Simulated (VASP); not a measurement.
# GdTl (Pm-3m) in VASP: single point with RPBE+D4

Aim: the single point of GdTl with RPBE+D4.

Program: VASP 6.6.1. These are calculated values, not measurements. Logs are shortened: lines on timing, memory, paths and dates and some standing lists are left out, and cuts for length are marked.

### 1 The cell of the first run

The structure is cubic, space group Pm-3m (No. 221). The conventional cell has a = 3.762 Å, b = 3.762 Å, c = 3.762 Å, α = 90.00°, β = 90.00°, γ = 90.00°. Tl (site symmetry m-3m) has 8 Gd at 3.26 Å and 6 Tl at 3.76 Å within 4.3 Å. Within 4.3 Å of Gd (site symmetry m-3m) lie 8 Tl at 3.26 Å and 6 Gd at 3.76 Å.

### 2 Single point, RPBE+D4, non-collinear spin, typed start (26.62 Å³/atom)

The input, INCAR:

```
SYSTEM = GdTl
ALGO = Normal ; EDIFF = 1E-6
ENCUT = 520 ; GGA = RP
ISIF = 2 ; ISMEAR = -1
IVDW = 13 ; LASPH = .True.
LCHARG = .False. ; LMAXMIX = 6
LNONCOLLINEAR = .True. ; LORBIT = 11
LREAL = .False. ; LWAVE = .False.
MAGMOM = 0 0 0 0 0 7 ; NBANDS = 43
NELM = 150 ; PREC = Accurate
SIGMA = 0.1
```

The input, KPOINTS:

```
k-points
0
Gamma
  7 7 7
  0 0 0
```

The input, POSCAR:

```
GdTl
1.0
    3.7620238717      0.0000000000      0.0000000000
    0.0000000000      3.7620238717      0.0000000000
    0.0000000000      0.0000000000      3.7620238717
Tl Gd
1 1
Direct
    0.5000000000      0.5000000000      0.5000000000
    0.0000000000      0.0000000000      0.0000000000
```

Potentials or basis: VASP PAW PBE potentials, release 64 (Tl_d, Gd).

Command:

```
cat potpaw_PBE.64/Tl_d/POTCAR potpaw_PBE.64/Gd/POTCAR > POTCAR
mpirun -np 1 vasp_ncl > vasp.out
```

OUTCAR:

```text
SYSTEM = GdTl
   EDIFF = 1E-6
   ENCUT = 520
   GGA = RP
   ISIF = 2
   ISMEAR = -1
   IVDW = 13
   LASPH = .True.
   LNONCOLLINEAR = .True.
   LORBIT = 11
   LREAL = .False.
   NELM = 150
   PREC = Accurate

 ion  position               nearest neighbor table
   1  0.500  0.500  0.500-   2 3.26   2 3.26   2 3.26   2 3.26   2 3.26   2 3.26   2 3.26   2 3.26

   2  0.000  0.000  0.000-   1 3.26   1 3.26   1 3.26   1 3.26   1 3.26   1 3.26   1 3.26   1 3.26

  LATTYP: Found a simple cubic cell.
 ALAT       =     3.7620238717

  Lattice vectors:

 A1 = (   3.7620238717,   0.0000000000,   0.0000000000)
 A2 = (   0.0000000000,   3.7620238717,   0.0000000000)
 A3 = (   0.0000000000,   0.0000000000,   3.7620238717)

Analysis of symmetry for initial positions (statically):
=====================================================================
 Subroutine PRICEL returns:
 Original cell was already a primitive cell.

 Routine SETGRP: Setting up the symmetry group for a
 simple cubic supercell.

 Subroutine GETGRP returns: Found 48 space group operations
 (whereof 48 operations were pure point group operations)
 out of a pool of 48 trial point group operations.

The static configuration has the point symmetry O_h .

Analysis of symmetry for dynamics (positions and initial velocities):
=====================================================================
 Subroutine PRICEL returns:
 Original cell was already a primitive cell.

 Routine SETGRP: Setting up the symmetry group for a
 simple cubic supercell.

 Subroutine GETGRP returns: Found 48 space group operations
 (whereof 48 operations were pure point group operations)
 out of a pool of 48 trial point group operations.

The dynamic configuration has the point symmetry O_h .

Analysis of structural, dynamic, and magnetic symmetry:
=====================================================================
 Subroutine PRICEL returns:
 Original cell was already a primitive cell.

 Routine SETGRP: Setting up the symmetry group for a
 simple cubic supercell.

 Subroutine GETGRP returns: Found  8 space group operations
 (whereof  8 operations were pure point group operations)
 out of a pool of 48 trial point group operations.

The overall configuration has the point symmetry C_4h.

 Subroutine INISYM returns: Found  8 space group operations
 (whereof  8 operations are pure point group operations),
 and found     1 'primitive' translations

----------------------------------------------------------------------------------------

                                     Primitive cell

  volume of cell :      53.2433

  direct lattice vectors                    reciprocal lattice vectors
     3.762023872  0.000000000  0.000000000     0.265814369  0.000000000  0.000000000
     0.000000000  3.762023872  0.000000000     0.000000000  0.265814369  0.000000000
     0.000000000  0.000000000  3.762023872     0.000000000  0.000000000  0.265814369

  length of vectors
     3.762023872  3.762023872  3.762023872     0.265814369  0.265814369  0.265814369

  position of ions in fractional coordinates (direct lattice)
     0.500000000  0.500000000  0.500000000
     0.000000000  0.000000000  0.000000000

  ion indices of the primitive-cell ions
   primitive index   ion index
                 1           1
                 2           2

----------------------------------------------------------------------------------------

 KPOINTS: k-points

Automatic generation of k-mesh.
 Grid dimensions read from file:
 generate k-points for:    7    7    7

 Generating k-lattice:

  Cartesian coordinates                     Fractional coordinates (reciprocal lattice)
     0.037973481  0.000000000  0.000000000     0.142857143  0.000000000  0.000000000
     0.000000000  0.037973481  0.000000000     0.000000000  0.142857143  0.000000000
     0.000000000  0.000000000  0.037973481     0.000000000  0.000000000  0.142857143

  Length of vectors
     0.037973481  0.037973481  0.037973481

  Shift w.r.t. Gamma in fractional coordinates (k-lattice)
     0.000000000  0.000000000  0.000000000

 Subroutine IBZKPT returns following result:
 ===========================================

 Found     52 irreducible k-points:

 Following reciprocal coordinates:
            Coordinates               Weight
  0.000000  0.000000  0.000000      1.000000
  0.142857  0.000000  0.000000      4.000000
  0.000000  0.000000  0.142857      2.000000
  0.285714  0.000000  0.000000      4.000000
  0.000000  0.000000  0.285714      2.000000
  0.428571  0.000000  0.000000      4.000000
[... 16 lines left out ...]
  0.428571 -0.285714  0.000000      4.000000
  0.428571  0.428571  0.000000      4.000000
 [... further k-points ...]
   k-points           NKPTS =     52   k-points in BZ     NKDIM =     52   number of bands    NBANDS=     43
   number of dos      NEDOS =    301   number of ions     NIONS =      2
   total plane-waves  NPLWV =  21952
   dimension x,y,z NGX =    28 NGY =   28 NGZ =   28
   dimension x,y,z NGXF=    56 NGYF=   56 NGZF=   56
   ions per type =               1   1
   NGX,Y,Z   is equivalent  to a cutoff of  12.37, 12.37, 12.37 a.u.
   NGXF,Y,Z  is equivalent  to a cutoff of  24.75, 24.75, 24.75 a.u.
 SYSTEM =  GdTl
   PREC   = accura    normal or accurate (medium, high low for compatibility)
   ISTART =      0    job   : 0-new  1-cont  2-samecut
   ICHARG =      2    charge: 1-file 2-atom 10-const
   ISPIN  =      1    spin polarized calculation?
   LNONCOLLINEAR =      T non collinear calculations
   LSORBIT =      F    spin-orbit coupling
   LASPH  =      T    aspherical Exc in radial PAW
   ENCUT  =  520.0 eV  38.22 Ry    6.18 a.u.   6.99  6.99  6.99*2*pi/ulx,y,z
   NELM   =    150;   NELMIN=  2; NELMDL= -5     # of ELM steps
   EDIFF  = 0.1E-05   stopping-criterion for ELM
   LREAL  =      F    real-space projection
   EDIFFG = 0.1E-04   stopping-criterion for IOM
   NSW    =      0    number of steps for IOM
   IBRION =     -1    ionic relax: 0-MD 1-quasi-New 2-CG
   NFREE  =      0    steps in history (QN), initial steepest desc. (CG)
   ISIF   =      2    stress and relaxation
   ISYM   =      2    0-nonsym 1-usesym 2-fastsym
   POTIM  = 0.5000    time-step for ionic-motion
   TEBEG  =    0.0;   TEEND  =   0.0 temperature during run
   PSTRESS=    0.0 pullay stress
   NELECT =      31.0000    total number of electrons
   NUPDOWN=      -1.0000    fix difference up-down
   EMIN   =  10.00;   EMAX   =-10.00  energy-range for DOS
   EFERMI =   0.00;   METHOD = LEGACY
   ISMEAR =    -1;   SIGMA  =   0.10  broadening in eV -4-tet -1-fermi 0-gaus
   EFERMI_NEDOS =   21; number of points for ismear=-14 and -15
   IALGO  =     38    algorithm
   IMIX   =      4    mixing-type and parameters
     AMIX     =   0.40;   BMIX     =  1.00
     AMIX_MAG =   1.60;   BMIX_MAG =  1.00
  volume/ion in A,a.u.               =      26.62       179.65
  Fermi-wavevector in a.u.,A,eV,Ry     =   1.367017  2.583287 25.425682  1.868735
  Thomas-Fermi vector in A             =   2.493106
   LORBIT       =     11    0 simple, 1 ext, 2 COOP (PROOUT), +10 PAW based schemes
   GGA     = RP    functional components
   LHFCALC =     F    Hartree Fock is set to
   AEXX    =    0.0000 exact exchange contribution
   IVDW    =    13    specifies the selected vdW correction
   LEPSILON=     F    determine dielectric tensor
   LRPA    =     F    only Hartree local field effects (RPA)
  energy-cutoff  :      520.00
  volume of cell :       53.24
 maximum number of plane-waves:      2896
 NGX is ok and might be reduce to    28
   NGX = 13   NGY = 13   NGZ = 13

 number of electron      30.9999989 magnetization       0.0000000      0.0000000      7.2618576

 number of electron      30.9999989 magnetization      -0.0000000      0.0000000      7.2620224

 number of electron      30.9999989 magnetization      -0.0000000     -0.0000000      7.2620544

 Free energy of the ion-electron system (eV)
  ---------------------------------------------------
  ext. energy  EPLUGINS =         0.00000000
  ---------------------------------------------------
  free energy    TOTEN  =       -13.88408214 eV

  energy without entropy =      -13.81039515  energy(sigma->0) =      -13.84723864

 E-fermi :   6.1444     XC(G=0): -10.6781

 val. band max:        6.1378542569   @ k =   0.0000   0.4286   0.4286
 cond. band min:       6.1520102817   @ k =   0.1429   0.1429   0.2857
 fundamental gap:      0.0141560247
 Fermi energy:         6.1443544238

 k-point     1 :       0.0000    0.0000    0.0000
  band No.  band energies     occupation
      1     -39.2891      1.00000
      2     -36.0698      1.00000
      3     -16.6067      1.00000
      4     -16.6067      1.00000
      5     -16.6067      1.00000
      6     -14.3102      1.00000
[... 35 lines left out ...]
     42       9.7413      0.00000
     43       9.7549      0.00000
[... 1017 lines left out ...]
      3     -16.8359      1.00000
      4     -16.8327      1.00000
      5     -16.5607      1.00000
      6     -14.5892      1.00000
[... 35 lines left out ...]
     42       8.4690      0.00000
     43       8.9921      0.00000

 [... further k-points ...]

------------------------ aborting loop because EDIFF is reached ----------------------------------------

  DFT-D4 for vdW energy calculation

  Edisp (eV):   -1.20321

  FORCE on cell =-STRESS in cart. coord.  units (eV):
  Direction    XX          YY          ZZ          XY          YZ          ZX
  --------------------------------------------------------------------------------------
  -------------------------------------------------------------------------------------
  Total       0.95241     0.95241     0.95243    -0.00000     0.00000     0.00000
  in kB      28.65954    28.65954    28.66032    -0.00000     0.00000     0.00000
  external pressure =       28.66 kB  Pullay stress =        0.00 kB

 VOLUME and BASIS-vectors are now :
 -----------------------------------------------------------------------------
  energy-cutoff  :      520.00
  volume of cell :       53.24
      direct lattice vectors                 reciprocal lattice vectors
     3.762023872  0.000000000  0.000000000     0.265814369  0.000000000  0.000000000
     0.000000000  3.762023872  0.000000000     0.000000000  0.265814369  0.000000000
     0.000000000  0.000000000  3.762023872     0.000000000  0.000000000  0.265814369

 POSITION                                       TOTAL-FORCE (eV/Angst)
 -----------------------------------------------------------------------------------
      1.88101      1.88101      1.88101         0.000000      0.000000      0.000000
      0.00000      0.00000      0.00000         0.000000      0.000000      0.000000
 -----------------------------------------------------------------------------------
    total drift:                                0.000000      0.000000      0.000000

  FREE ENERGIE OF THE ION-ELECTRON SYSTEM (eV)
  ---------------------------------------------------
  free  energy   TOTEN  =       -15.0872876821 eV

  energy  without entropy=      -15.0136006991  energy(sigma->0) =      -15.05044419

 total charge

# of ion       s       p       d       f       tot
--------------------------------------------------
    1        1.086   0.699   9.602   0.000  11.387
    2        2.039   5.607   0.541   7.055  15.242
--------------------------------------------------
tot          3.125   6.306  10.143   7.055  26.628

 magnetization (x)

# of ion       s       p       d       f       tot
--------------------------------------------------
    1       -0.000   0.000  -0.000   0.000  -0.000
    2        0.000   0.000  -0.000   0.000  -0.000
--------------------------------------------------
tot         -0.000   0.000  -0.000   0.000  -0.000

 magnetization (y)

# of ion       s       p       d       f       tot
--------------------------------------------------
    1       -0.000  -0.000  -0.000   0.000  -0.000
    2        0.000   0.000   0.000   0.000   0.000
--------------------------------------------------
tot         -0.000  -0.000  -0.000   0.000  -0.000

 magnetization (z)

# of ion       s       p       d       f       tot
--------------------------------------------------
    1       -0.016  -0.020   0.008   0.000  -0.028
    2       -0.002  -0.080   0.179   6.738   6.835
--------------------------------------------------
tot         -0.017  -0.101   0.187   6.738   6.807
```

Run time: 8.3 min. Hardware: 1 thread of AMD EPYC 9R45 (Zen 5), shared host; peak memory 0.38 GiB.

Results:

| Property | Result |
| --- | --- |
| Free energy | -15.0873 eV |
| Pressure | 2.9 GPa |
| Band gap on the k mesh | zero (bands 31 and 32 overlap by 2.12 eV) |
| Net moment | 7.26 μB per cell |
| Valence electrons inside the program's atomic spheres | Tl 11.39; Gd 15.24 |
| Dispersion energy per atom | -0.602 eV |

Moments on the atoms (μB; x, y, z):
```
Tl   0.00  0.00 -0.03
Gd   0.00  0.00  6.83
```

Caveat: the PAW data sets were made with another functional, which shifts forces and pressure a little; spin-orbit coupling is left out, which moves the levels of the heavy elements; semilocal functionals describe open f shells poorly, which spoils levels, moments and volumes.
